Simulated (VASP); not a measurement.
# NaSe (Fm-3m) in VASP: single point with PBEsol

Aim: the single point of NaSe with PBEsol.

Everything below comes from runs of VASP 6.6.1. Logs are shortened: lines on timing, memory, paths and dates and some standing lists are left out, and cuts for length are marked.

## (1) The cell of the first run

It takes space group Fm-3m (No. 225, cubic). The conventional cell has a = 5.987 Å, b = 5.987 Å, c = 5.987 Å, α = 90.00°, β = 90.00°, γ = 90.00°. Within 3.9 Å of Na (site symmetry m-3m) lie 6 Se at 2.99 Å. Within 3.9 Å of Se (site symmetry m-3m) lie 6 Na at 2.99 Å.

## (2) Single point, PBEsol

File INCAR:

```
SYSTEM = NaSe
PREC = Accurate ; ENCUT = 500
EDIFF = 1E-6 ; ISMEAR = 1
SIGMA = 0.15 ; LREAL = .FALSE.
LASPH = .TRUE. ; NELM = 120
ALGO = Normal ; ISIF = 2
LWAVE = .FALSE. ; LCHARG = .FALSE.
GGA = PS ; NBANDS = 14
GGA_COMPAT = .FALSE.
```

File KPOINTS:

```
Automatic mesh
0
G
  5 5 5
  0 0 0
```

File POSCAR:

```
NaSe
1.0
    0.0000000000      2.9932610000      2.9932610000
    2.9932610000      0.0000000000      2.9932610000
    2.9932610000      2.9932610000      0.0000000000
Na Se
1 1
Direct
    0.0000000000      0.0000000000      0.0000000000
    0.5000000000      0.5000000000      0.5000000000
```

Potentials or basis: VASP PAW PBE potentials, release 64 (Na_pv, Se).

Run with:

```console
$ cat potpaw_PBE.64/Na_pv/POTCAR potpaw_PBE.64/Se/POTCAR > POTCAR
$ mpirun -np 1 vasp_std > vasp.out
```

OUTCAR:

```text
SYSTEM = NaSe
   PREC = Accurate
   ENCUT = 500
   EDIFF = 1E-6
   ISMEAR = 1
   LREAL = .FALSE.
   LASPH = .TRUE.
   NELM = 120
   ISIF = 2
   GGA = PS

 ion  position               nearest neighbor table
   1  0.000  0.000  0.000-
   2  0.500  0.500  0.500-

  LATTYP: Found a face centered cubic cell.
 ALAT       =     5.9865220000

  Lattice vectors:

 A1 = (   0.0000000000,   2.9932610000,   2.9932610000)
 A2 = (   2.9932610000,   0.0000000000,   2.9932610000)
 A3 = (   2.9932610000,   2.9932610000,   0.0000000000)

Analysis of symmetry for initial positions (statically):
=====================================================================
 Subroutine PRICEL returns:
 Original cell was already a primitive cell.

 Routine SETGRP: Setting up the symmetry group for a
 face centered cubic supercell.

 Subroutine GETGRP returns: Found 48 space group operations
 (whereof 48 operations were pure point group operations)
 out of a pool of 48 trial point group operations.

The static configuration has the point symmetry O_h .

Analysis of symmetry for dynamics (positions and initial velocities):
=====================================================================
 Subroutine PRICEL returns:
 Original cell was already a primitive cell.

 Routine SETGRP: Setting up the symmetry group for a
 face centered cubic supercell.

 Subroutine GETGRP returns: Found 48 space group operations
 (whereof 48 operations were pure point group operations)
 out of a pool of 48 trial point group operations.

The dynamic configuration has the point symmetry O_h .

 Subroutine INISYM returns: Found 48 space group operations
 (whereof 48 operations are pure point group operations),
 and found     1 'primitive' translations

----------------------------------------------------------------------------------------

                                     Primitive cell

  volume of cell :      53.6369

  direct lattice vectors                    reciprocal lattice vectors
     0.000000000  2.993261000  2.993261000    -0.167041898  0.167041898  0.167041898
     2.993261000  0.000000000  2.993261000     0.167041898 -0.167041898  0.167041898
     2.993261000  2.993261000  0.000000000     0.167041898  0.167041898 -0.167041898

  length of vectors
     4.233110302  4.233110302  4.233110302     0.289325055  0.289325055  0.289325055

  position of ions in fractional coordinates (direct lattice)
     0.000000000  0.000000000  0.000000000
     0.500000000  0.500000000  0.500000000

  ion indices of the primitive-cell ions
   primitive index   ion index
                 1           1
                 2           2

----------------------------------------------------------------------------------------

 KPOINTS: Automatic mesh

Automatic generation of k-mesh.
 Grid dimensions read from file:
 generate k-points for:    5    5    5

 Generating k-lattice:

  Cartesian coordinates                     Fractional coordinates (reciprocal lattice)
    -0.033408380  0.033408380  0.033408380     0.200000000  0.000000000  0.000000000
     0.033408380 -0.033408380  0.033408380     0.000000000  0.200000000  0.000000000
     0.033408380  0.033408380 -0.033408380     0.000000000  0.000000000  0.200000000

  Length of vectors
     0.057865011  0.057865011  0.057865011

  Shift w.r.t. Gamma in fractional coordinates (k-lattice)
     0.000000000  0.000000000  0.000000000

 Subroutine IBZKPT returns following result:
 ===========================================

 Found     10 irreducible k-points:

 Following reciprocal coordinates:
            Coordinates               Weight
  0.000000  0.000000  0.000000      1.000000
  0.200000  0.000000  0.000000      8.000000
  0.400000  0.000000  0.000000      8.000000
  0.200000  0.200000  0.000000      6.000000
  0.400000  0.200000  0.000000     24.000000
 -0.400000  0.200000  0.000000     24.000000
 -0.200000  0.200000  0.000000     12.000000
  0.400000  0.400000  0.000000      6.000000
 -0.400000  0.400000  0.000000     12.000000
 -0.400000  0.400000  0.200000     24.000000
   k-points           NKPTS =     10   k-points in BZ     NKDIM =     10   number of bands    NBANDS=     14
   number of dos      NEDOS =    301   number of ions     NIONS =      2
   total plane-waves  NPLWV =  32768
   dimension x,y,z NGX =    32 NGY =   32 NGZ =   32
   dimension x,y,z NGXF=    64 NGYF=   64 NGZF=   64
   ions per type =               1   1
   NGX,Y,Z   is equivalent  to a cutoff of  12.57, 12.57, 12.57 a.u.
   NGXF,Y,Z  is equivalent  to a cutoff of  25.13, 25.13, 25.13 a.u.
 SYSTEM =  NaSe
   PREC   = accura    normal or accurate (medium, high low for compatibility)
   ISTART =      0    job   : 0-new  1-cont  2-samecut
   ICHARG =      2    charge: 1-file 2-atom 10-const
   ISPIN  =      1    spin polarized calculation?
   LNONCOLLINEAR =      F non collinear calculations
   LSORBIT =      F    spin-orbit coupling
   LASPH  =      T    aspherical Exc in radial PAW
   ENCUT  =  500.0 eV  36.75 Ry    6.06 a.u.   7.72  7.72  7.72*2*pi/ulx,y,z
   NELM   =    120;   NELMIN=  2; NELMDL= -5     # of ELM steps
   EDIFF  = 0.1E-05   stopping-criterion for ELM
   LREAL  =      F    real-space projection
   EDIFFG = 0.1E-04   stopping-criterion for IOM
   NSW    =      0    number of steps for IOM
   IBRION =     -1    ionic relax: 0-MD 1-quasi-New 2-CG
   NFREE  =      0    steps in history (QN), initial steepest desc. (CG)
   ISIF   =      2    stress and relaxation
   ISYM   =      2    0-nonsym 1-usesym 2-fastsym
   POTIM  = 0.5000    time-step for ionic-motion
   TEBEG  =    0.0;   TEEND  =   0.0 temperature during run
   PSTRESS=    0.0 pullay stress
   NELECT =      13.0000    total number of electrons
   NUPDOWN=      -1.0000    fix difference up-down
   EMIN   =  10.00;   EMAX   =-10.00  energy-range for DOS
   EFERMI =   0.00;   METHOD = LEGACY
   ISMEAR =     1;   SIGMA  =   0.15  broadening in eV -4-tet -1-fermi 0-gaus
   EFERMI_NEDOS =   21; number of points for ismear=-14 and -15
   IALGO  =     38    algorithm
   IMIX   =      4    mixing-type and parameters
     AMIX     =   0.40;   BMIX     =  1.00
     AMIX_MAG =   1.60;   BMIX_MAG =  1.00
  volume/ion in A,a.u.               =      26.82       180.98
  Fermi-wavevector in a.u.,A,eV,Ry     =   1.020708  1.928858 14.175149  1.041844
  Thomas-Fermi vector in A             =   2.154292
   LORBIT       =      0    0 simple, 1 ext, 2 COOP (PROOUT), +10 PAW based schemes
   GGA     = PS    functional components
   LHFCALC =     F    Hartree Fock is set to
   AEXX    =    0.0000 exact exchange contribution
   IVDW    =     0    specifies the selected vdW correction
   LEPSILON=     F    determine dielectric tensor
   LRPA    =     F    only Hartree local field effects (RPA)
 non-spin polarized calculation
 Methfessel and Paxton  Order N= 1 SIGMA  =   0.15
  energy-cutoff  :      500.00
  volume of cell :       53.64
 maximum number of plane-waves:      1369
   NGX = 15   NGY = 15   NGZ = 15

 number of electron      13.0000003 magnetization

 Free energy of the ion-electron system (eV)
  ---------------------------------------------------
  ext. energy  EPLUGINS =         0.00000000
  ---------------------------------------------------
  free energy    TOTEN  =        -5.96866721 eV

  energy without entropy =       -5.96761648  energy(sigma->0) =       -5.96831697

 E-fermi :  -0.0636     XC(G=0):  -8.2564

 val. band max:       -0.1218206479   @ k =  -0.4000   0.2000   0.0000
 cond. band min:       0.0224850163   @ k =   0.2000   0.2000   0.0000
 fundamental gap:      0.1443056642
 Fermi energy:        -0.0635548059

 k-point     1 :       0.0000    0.0000    0.0000
  band No.  band energies     occupation
      1     -22.0396      2.00000
      2     -22.0396      2.00000
      3     -22.0396      2.00000
      4     -11.4702      2.00000
      5       0.3813     -0.00023
      6       0.3813     -0.00023
      7       0.3813     -0.00023
      8       3.6766      0.00000
      9       8.6470      0.00000
     10       8.6470      0.00000
     11       8.6470      0.00000
     12      10.9522      0.00000
     13      10.9522      0.00000
     14      11.3743      0.00000

 k-point     2 :       0.2000    0.0000    0.0000
  band No.  band energies     occupation
      1     -22.0449      2.00000
      2     -22.0400      2.00000
      3     -22.0400      2.00000
      4     -11.3240      2.00000
      5      -0.8554      2.00000
      6       0.2448     -0.01331
      7       0.2448     -0.01331
      8       4.8862      0.00000
      9       7.9916      0.00000
     10       8.9413      0.00000
     11       8.9413      0.00000
     12      10.4580      0.00000
     13      10.4580      0.00000
     14      12.2824      0.00000

 k-point     3 :       0.4000    0.0000    0.0000
  band No.  band energies     occupation
      1     -22.0534      2.00000
      2     -22.0407      2.00000
      3     -22.0407      2.00000
      4     -11.0654      2.00000
      5      -2.1601      2.00000
      6       0.0444      0.06683
      7       0.0444      0.06683
      8       5.2522      0.00000
      9       8.4554      0.00000
     10       8.4554      0.00000
     11       9.3993      0.00000
     12      11.4781      0.00000
     13      12.4685      0.00000
     14      12.4685      0.00000
[... 86 lines left out ...]
 k-point     9 :      -0.4000    0.4000    0.0000
  band No.  band energies     occupation
      1     -22.0498      2.00000
      2     -22.0467      2.00000
      3     -22.0434      2.00000
      4     -10.9162      2.00000
      5      -1.8069      2.00000
      6      -1.1016      2.00000
      7      -0.4222      2.00372
      8       5.6205      0.00000
      9       6.7449      0.00000
     10       9.6455      0.00000
     11      10.8307      0.00000
     12      11.4179      0.00000
     13      13.5273      0.00000
     14      15.5378      0.00000

 k-point    10 :      -0.4000    0.4000    0.2000
  band No.  band energies     occupation
      1     -22.0497      2.00000
      2     -22.0461      2.00000
      3     -22.0434      2.00000
      4     -10.9392      2.00000
      5      -1.7117      2.00000
      6      -1.0789      2.00000
      7      -0.5169      2.00016
      8       6.7205      0.00000
      9       7.3597      0.00000
     10       7.7922      0.00000
     11       9.9621      0.00000
     12      12.2393      0.00000
     13      12.7428      0.00000
     14      15.3035      0.00000

------------------------ aborting loop because EDIFF is reached ----------------------------------------

  FORCE on cell =-STRESS in cart. coord.  units (eV):
  Direction    XX          YY          ZZ          XY          YZ          ZX
  --------------------------------------------------------------------------------------
  -------------------------------------------------------------------------------------
  Total       -0.6401884     -0.6401884     -0.6401884     -0.0000000      0.0000000      0.0000000
  in kB      -19.1229374    -19.1229374    -19.1229374     -0.0000000      0.0000000      0.0000000
  external PRESSURE =     -19.1229374 kB  Pullay stress =       0.0000000 kB

 VOLUME and BASIS-vectors are now :
 -----------------------------------------------------------------------------
  energy-cutoff  :      500.00
  volume of cell :       53.64
      direct lattice vectors                 reciprocal lattice vectors
     0.000000000  2.993261000  2.993261000    -0.167041898  0.167041898  0.167041898
     2.993261000  0.000000000  2.993261000     0.167041898 -0.167041898  0.167041898
     2.993261000  2.993261000  0.000000000     0.167041898  0.167041898 -0.167041898

 POSITION                                       TOTAL-FORCE (eV/Angst)
 -----------------------------------------------------------------------------------
      0.00000      0.00000      0.00000         0.000000      0.000000      0.000000
      2.99326      2.99326      2.99326        -0.000000     -0.000000     -0.000000
 -----------------------------------------------------------------------------------
    total drift:                                0.000000     -0.000000     -0.000000

  FREE ENERGIE OF THE ION-ELECTRON SYSTEM (eV)
  ---------------------------------------------------
  free  energy   TOTEN  =        -5.9686672085 eV

  energy  without entropy=       -5.9676164786  energy(sigma->0) =       -5.96831697
```

Run time: 11 s. Hardware: 1 thread of AMD EPYC 7R43 (Zen 3), shared host; peak memory 0.14 GiB.

What came out:

* Free energy: -5.9687 eV
* Pressure: -1.9 GPa
* Band gap on the k mesh: zero (an odd number of electrons rules out a gap without spin polarisation)

Caveat: the k points lie up to 0.36 Å⁻¹ apart, too coarse for converged energies and pressures of a metal; the PAW data sets were made with another functional, which shifts forces and pressure a little.

The gap in the log of VASP goes by the Fermi energy; the results here count the filled bands.